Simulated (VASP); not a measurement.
# TlSn (P4/mmm) in VASP: a series of runs, part 2 of 3

VASP 6.6.1. The steps go on from the part before.

## Step 4: Electric field gradients, r2SCAN (21.44 Å³/atom)

This run uses another cell than the first one, of 21.44 Å³/atom.

The input, POSCAR:

```
TlSn
1.0
    3.2842000380      0.0000000000      0.0000000000
    0.0000000000      3.2842000380      0.0000000000
    0.0000000000      0.0000000000      3.9749512968
Tl Sn
1 1
Direct
    0.0000000000      0.0000000000      0.0000000000
    0.5000000000      0.5000000000      0.5000000000
```

The input, INCAR.step1:

```
PREC = Accurate
ENCUT = 520
ISMEAR = -1
SIGMA = 0.05
LREAL = False
LASPH = True
NELM = 80
NBANDS = 20
GGA = PE
ALGO = Normal
EDIFF = 1E-4
LWAVE = True
LCHARG = False
```

The input, INCAR.step2:

```
PREC = Accurate
ENCUT = 520
EDIFF = 1E-8
ISMEAR = -1
SIGMA = 0.05
LREAL = False
LASPH = True
NELM = 80
ALGO = Normal
ISIF = 2
LWAVE = False
LCHARG = False
METAGGA = R2SCAN
LMIXTAU = True
LEFG = True
NBANDS = 20
ISTART = 1
```

The input, KPOINTS:

```
Automatic mesh
0
Gamma
  10 10 8
```

Potentials or basis: VASP PAW PBE potentials, release 64 (Tl_d, Sn_d).

The run is started by

```console
$ cat potpaw_PBE.64/Tl_d/POTCAR potpaw_PBE.64/Sn_d/POTCAR > POTCAR
$ cp INCAR.step1 INCAR
$ mpirun -np 1 vasp_std > vasp.out
$ cp INCAR.step2 INCAR
$ mpirun -np 1 vasp_std > vasp.out
```

OUTCAR:

```text
PREC = Accurate
   ENCUT = 520
   EDIFF = 1E-8
   ISMEAR = -1
   LREAL = False
   LASPH = True
   NELM = 80
   ISIF = 2
   METAGGA = R2SCAN
   ISTART = 1

 ion  position               nearest neighbor table
   1  0.000  0.000  0.000-   2 3.06   2 3.06   2 3.06   2 3.06   2 3.06   2 3.06   2 3.06   2 3.06

   2  0.500  0.500  0.500-   1 3.06   1 3.06   1 3.06   1 3.06   1 3.06   1 3.06   1 3.06   1 3.06

  LATTYP: Found a simple tetragonal cell.
 ALAT       =     3.2842000380
 C/A-ratio  =     1.2103255742

  Lattice vectors:

 A1 = (   3.2842000380,   0.0000000000,   0.0000000000)
 A2 = (   0.0000000000,   3.2842000380,   0.0000000000)
 A3 = (   0.0000000000,   0.0000000000,   3.9749512968)

Analysis of symmetry for initial positions (statically):
=====================================================================
 Subroutine PRICEL returns:
 Original cell was already a primitive cell.

 Routine SETGRP: Setting up the symmetry group for a
 simple tetragonal supercell.

[... 740 lines left out ...]
      direct lattice vectors                 reciprocal lattice vectors
     3.284200038  0.000000000  0.000000000     0.304488152  0.000000000  0.000000000
     0.000000000  3.284200038  0.000000000     0.000000000  0.304488152  0.000000000
     0.000000000  0.000000000  3.974951297     0.000000000  0.000000000  0.251575409

 POSITION                                       TOTAL-FORCE (eV/Angst)
 -----------------------------------------------------------------------------------
      0.00000      0.00000      0.00000         0.000000      0.000000      0.000000
      1.64210      1.64210      1.98748         0.000000      0.000000      0.000000
 -----------------------------------------------------------------------------------
    total drift:                                0.000000      0.000000     -0.000000

  FREE ENERGIE OF THE ION-ELECTRON SYSTEM (eV)
  ---------------------------------------------------
  free  energy   TOTEN  =       -76.7434946815 eV

  energy  without entropy=      -76.7349531158  energy(sigma->0) =      -76.73922390

 Electric field gradients (V/A^2)
---------------------------------------------------------------------
 ion       V_xx      V_yy      V_zz      V_xy      V_xz      V_yz
---------------------------------------------------------------------
   1      53.587    53.587  -107.174    -0.000    -0.000     0.000
   2      16.133    16.133   -32.267     0.000     0.000     0.000
---------------------------------------------------------------------

 Electric field gradients after diagonalization (V/A^2)
 (convention: |V_zz| > |V_xx| > |V_yy|)
----------------------------------------------------------------------
 ion       V_xx      V_yy      V_zz     asymmetry (V_yy - V_xx)/ V_zz
----------------------------------------------------------------------
   1      53.587    53.587  -107.174       0.000
   2      16.133    16.133   -32.267       0.000
----------------------------------------------------------------------

           NMR quadrupolar parameters

 Cq : quadrupolar parameter    Cq=e*Q*V_zz/h
 eta: asymmetry parameters     (V_yy - V_xx)/ V_zz
 Q  : nuclear electric quadrupole moment in mb (millibarn)
----------------------------------------------------------------------
 ion       Cq(MHz)       eta       Q (mb)
----------------------------------------------------------------------
   1      -0.259       0.000       1.000
   2      -0.078       0.000       1.000
----------------------------------------------------------------------
```

OUTCAR.step1:

```text
PREC = Accurate
   ENCUT = 520
   ISMEAR = -1
   LREAL = False
   LASPH = True
[... 774 lines left out ...]
      0.00000      0.00000      0.00000         0.000000      0.000000      0.000000
      1.64210      1.64210      1.98748         0.000000      0.000000      0.000000
 -----------------------------------------------------------------------------------
    total drift:                                0.000000      0.000000     -0.000000

  FREE ENERGIE OF THE ION-ELECTRON SYSTEM (eV)
  ---------------------------------------------------
  free  energy   TOTEN  =        -4.9624153723 eV

  energy  without entropy=       -4.9536160756  energy(sigma->0) =       -4.95801572
```

Run time: 80 s. Hardware: 1 thread of Intel Xeon 6975P-C (Granite Rapids), shared host; peak memory 0.22 GiB.

What came out:

* Free energy: -76.7435 eV
* Pressure: 24.8 GPa
* Band gap on the k mesh: zero (an odd number of electrons rules out a gap without spin polarisation)
* Largest electric field gradient by atom: Tl -107.2; Sn -32.3 V/Å²

Electric field gradients, principal values (V/Å²):
| atom | least | middle | greatest (by size) |
| --- | --- | --- | --- |
| 1 Tl | 53.587 | 53.587 | -107.174 |
| 2 Sn | 16.133 | 16.133 | -32.267 |

Caveat: the cell stands under pressure; without QUAD_EFG the Cq values of the log hold for a quadrupole moment of 1 mb, not for the nuclei; the PAW data sets were made with another functional, which shifts forces and pressure a little; spin-orbit coupling is left out, which moves the levels of the heavy elements.

## Step 5: Electric field gradients, r2SCAN (28.58 Å³/atom)

This run uses another cell than the first one, of 28.58 Å³/atom.

The input, POSCAR:

```
TlSn
1.0
    3.6147298654      0.0000000000      0.0000000000
    0.0000000000      3.6147298654      0.0000000000
    0.0000000000      0.0000000000      4.3750000000
Tl Sn
1 1
Direct
    0.0000000000      0.0000000000      0.0000000000
    0.5000000000      0.5000000000      0.5000000000
```

The input, INCAR.step1:

```
PREC     = Accurate       # precision mode
ENCUT    = 520            # plane-wave cutoff, eV
ISMEAR   = -1             # smearing method
SIGMA    = 0.05           # smearing width, eV
LREAL    = False          # projectors in reciprocal space
LASPH    = True           # aspherical terms in the spheres
NELM     = 80             # most SCF steps
NBANDS   = 20             # bands
GGA      = PE             # functional
ALGO     = Normal         # electronic algorithm
EDIFF    = 1E-4           # SCF threshold, eV
LWAVE    = True           # write WAVECAR
LCHARG   = False          # write CHGCAR
```

The input, INCAR.step2:

```
PREC     = Accurate       # precision mode
ENCUT    = 520            # plane-wave cutoff, eV
EDIFF    = 1E-8           # SCF threshold, eV
ISMEAR   = -1             # smearing method
SIGMA    = 0.05           # smearing width, eV
LREAL    = False          # projectors in reciprocal space
LASPH    = True           # aspherical terms in the spheres
NELM     = 80             # most SCF steps
ALGO     = Normal         # electronic algorithm
ISIF     = 2              # what is computed and relaxed
LWAVE    = False          # write WAVECAR
LCHARG   = False          # write CHGCAR
METAGGA  = R2SCAN         # meta-GGA
LMIXTAU  = True         
LEFG     = True         
NBANDS   = 20             # bands
ISTART   = 1
```

The input, KPOINTS:

```
regular mesh
0
Gamma
  10 10 8
```

Potentials or basis: VASP PAW PBE potentials, release 64 (Tl_d, Sn_d).

The run is started by

```console
$ cat potpaw_PBE.64/Tl_d/POTCAR potpaw_PBE.64/Sn_d/POTCAR > POTCAR
$ cp INCAR.step1 INCAR
$ mpirun -np 1 vasp_std > vasp.out
$ cp INCAR.step2 INCAR
$ mpirun -np 1 vasp_std > vasp.out
```

OUTCAR:

```text
PREC = Accurate
   ENCUT = 520
   EDIFF = 1E-8
   ISMEAR = -1
   LREAL = False
   LASPH = True
   NELM = 80
   ISIF = 2
   METAGGA = R2SCAN
   ISTART = 1

 ion  position               nearest neighbor table
   1  0.000  0.000  0.000-   2 3.36   2 3.36   2 3.36   2 3.36   2 3.36   2 3.36   2 3.36   2 3.36

   2  0.500  0.500  0.500-   1 3.36   1 3.36   1 3.36   1 3.36   1 3.36   1 3.36   1 3.36   1 3.36

  LATTYP: Found a simple tetragonal cell.
 ALAT       =     3.6147298654
 C/A-ratio  =     1.2103255742

  Lattice vectors:

 A1 = (   3.6147298654,   0.0000000000,   0.0000000000)
 A2 = (   0.0000000000,   3.6147298654,   0.0000000000)
 A3 = (   0.0000000000,   0.0000000000,   4.3750000000)

Analysis of symmetry for initial positions (statically):
=====================================================================
 Subroutine PRICEL returns:
 Original cell was already a primitive cell.

 Routine SETGRP: Setting up the symmetry group for a
 simple tetragonal supercell.

 Subroutine GETGRP returns: Found 16 space group operations
 (whereof 16 operations were pure point group operations)
 out of a pool of 16 trial point group operations.

The static configuration has the point symmetry D_4h.

Analysis of symmetry for dynamics (positions and initial velocities):
=====================================================================
 Subroutine PRICEL returns:
 Original cell was already a primitive cell.

 Routine SETGRP: Setting up the symmetry group for a
 simple tetragonal supercell.

 Subroutine GETGRP returns: Found 16 space group operations
 (whereof 16 operations were pure point group operations)
 out of a pool of 16 trial point group operations.

[... 149 lines left out ...]

 val. band max:        6.8743338769   @ k =   0.4000   0.4000   0.2500
 cond. band min:       6.9085108660   @ k =   0.5000   0.5000   0.5000
 fundamental gap:      0.0341769891
 Fermi energy:         6.9006215872

 k-point     1 :       0.0000    0.0000    0.0000
  band No.  band energies     occupation
      1     -15.2899      2.00000
      2     -15.2468      2.00000
      3     -15.2167      2.00000
      4     -15.2167      2.00000
      5     -15.2085      2.00000
      6      -5.1707      2.00000
[... 541 lines left out ...]
     19      15.5966      0.00000
     20      16.6174      0.00000

 [... further k-points ...]
[... 5 lines left out ...]
  --------------------------------------------------------------------------------------
  -------------------------------------------------------------------------------------
  Total       -0.2408145     -0.2408145      0.5492859      0.0000000      0.0000000      0.0000000
  in kB       -6.7493726     -6.7493726     15.3949853      0.0000000      0.0000000      0.0000000
  external PRESSURE =       0.6320801 kB  Pullay stress =       0.0000000 kB

 VOLUME and BASIS-vectors are now :
 -----------------------------------------------------------------------------
  energy-cutoff  :      520.00
  volume of cell :       57.16
      direct lattice vectors                 reciprocal lattice vectors
     3.614729865  0.000000000  0.000000000     0.276645846  0.000000000  0.000000000
     0.000000000  3.614729865  0.000000000     0.000000000  0.276645846  0.000000000
     0.000000000  0.000000000  4.375000000     0.000000000  0.000000000  0.228571429

 POSITION                                       TOTAL-FORCE (eV/Angst)
 -----------------------------------------------------------------------------------
      0.00000      0.00000      0.00000         0.000000      0.000000      0.000000
      1.80736      1.80736      2.18750         0.000000      0.000000      0.000000
 -----------------------------------------------------------------------------------
    total drift:                                0.000000      0.000000      0.000000

  FREE ENERGIE OF THE ION-ELECTRON SYSTEM (eV)
  ---------------------------------------------------
  free  energy   TOTEN  =       -77.5840630061 eV

  energy  without entropy=      -77.5729054554  energy(sigma->0) =      -77.57848423

 Electric field gradients (V/A^2)
---------------------------------------------------------------------
 ion       V_xx      V_yy      V_zz      V_xy      V_xz      V_yz
---------------------------------------------------------------------
   1      37.630    37.630   -75.260    -0.000     0.000     0.000
   2      19.271    19.271   -38.541     0.000    -0.000     0.000
---------------------------------------------------------------------

 Electric field gradients after diagonalization (V/A^2)
 (convention: |V_zz| > |V_xx| > |V_yy|)
----------------------------------------------------------------------
 ion       V_xx      V_yy      V_zz     asymmetry (V_yy - V_xx)/ V_zz
----------------------------------------------------------------------
   1      37.630    37.630   -75.260       0.000
   2      19.271    19.271   -38.541       0.000
----------------------------------------------------------------------

           NMR quadrupolar parameters

 Cq : quadrupolar parameter    Cq=e*Q*V_zz/h
 eta: asymmetry parameters     (V_yy - V_xx)/ V_zz
 Q  : nuclear electric quadrupole moment in mb (millibarn)
----------------------------------------------------------------------
 ion       Cq(MHz)       eta       Q (mb)
----------------------------------------------------------------------
   1      -0.182       0.000       1.000
   2      -0.093       0.000       1.000
----------------------------------------------------------------------
```

OUTCAR.step1:

```text
PREC = Accurate
   ENCUT = 520
   ISMEAR = -1
   LREAL = False
   LASPH = True
[... 775 lines left out ...]
      0.00000      0.00000      0.00000         0.000000      0.000000      0.000000
      1.80736      1.80736      2.18750         0.000000      0.000000      0.000000
 -----------------------------------------------------------------------------------
    total drift:                                0.000000      0.000000      0.000000

  FREE ENERGIE OF THE ION-ELECTRON SYSTEM (eV)
  ---------------------------------------------------
  free  energy   TOTEN  =        -5.9088648146 eV

  energy  without entropy=       -5.8960632158  energy(sigma->0) =       -5.90246402
```

It took 2.6 min on 1 thread of Intel Xeon 6975P-C (Granite Rapids), shared host; peak memory 0.26 GiB.

What came out:

```
Free energy                             : -77.5841 eV
Pressure                                : 0.1 GPa
Band gap on the k mesh                  : zero (an odd number of electrons rules out a gap without spin polarisation)
Largest electric field gradient by atom : Tl -75.3; Sn -38.5 V/Å²
```

Electric field gradients, principal values (V/Å²):
| atom | least | middle | greatest (by size) |
| --- | --- | --- | --- |
| 1 Tl | 37.630 | 37.630 | -75.260 |
| 2 Sn | 19.271 | 19.271 | -38.541 |

Caveat: without QUAD_EFG the Cq values of the log hold for a quadrupole moment of 1 mb, not for the nuclei; the PAW data sets were made with another functional, which shifts forces and pressure a little; spin-orbit coupling is left out, which moves the levels of the heavy elements.

(Part 2 of 3 ends here.)
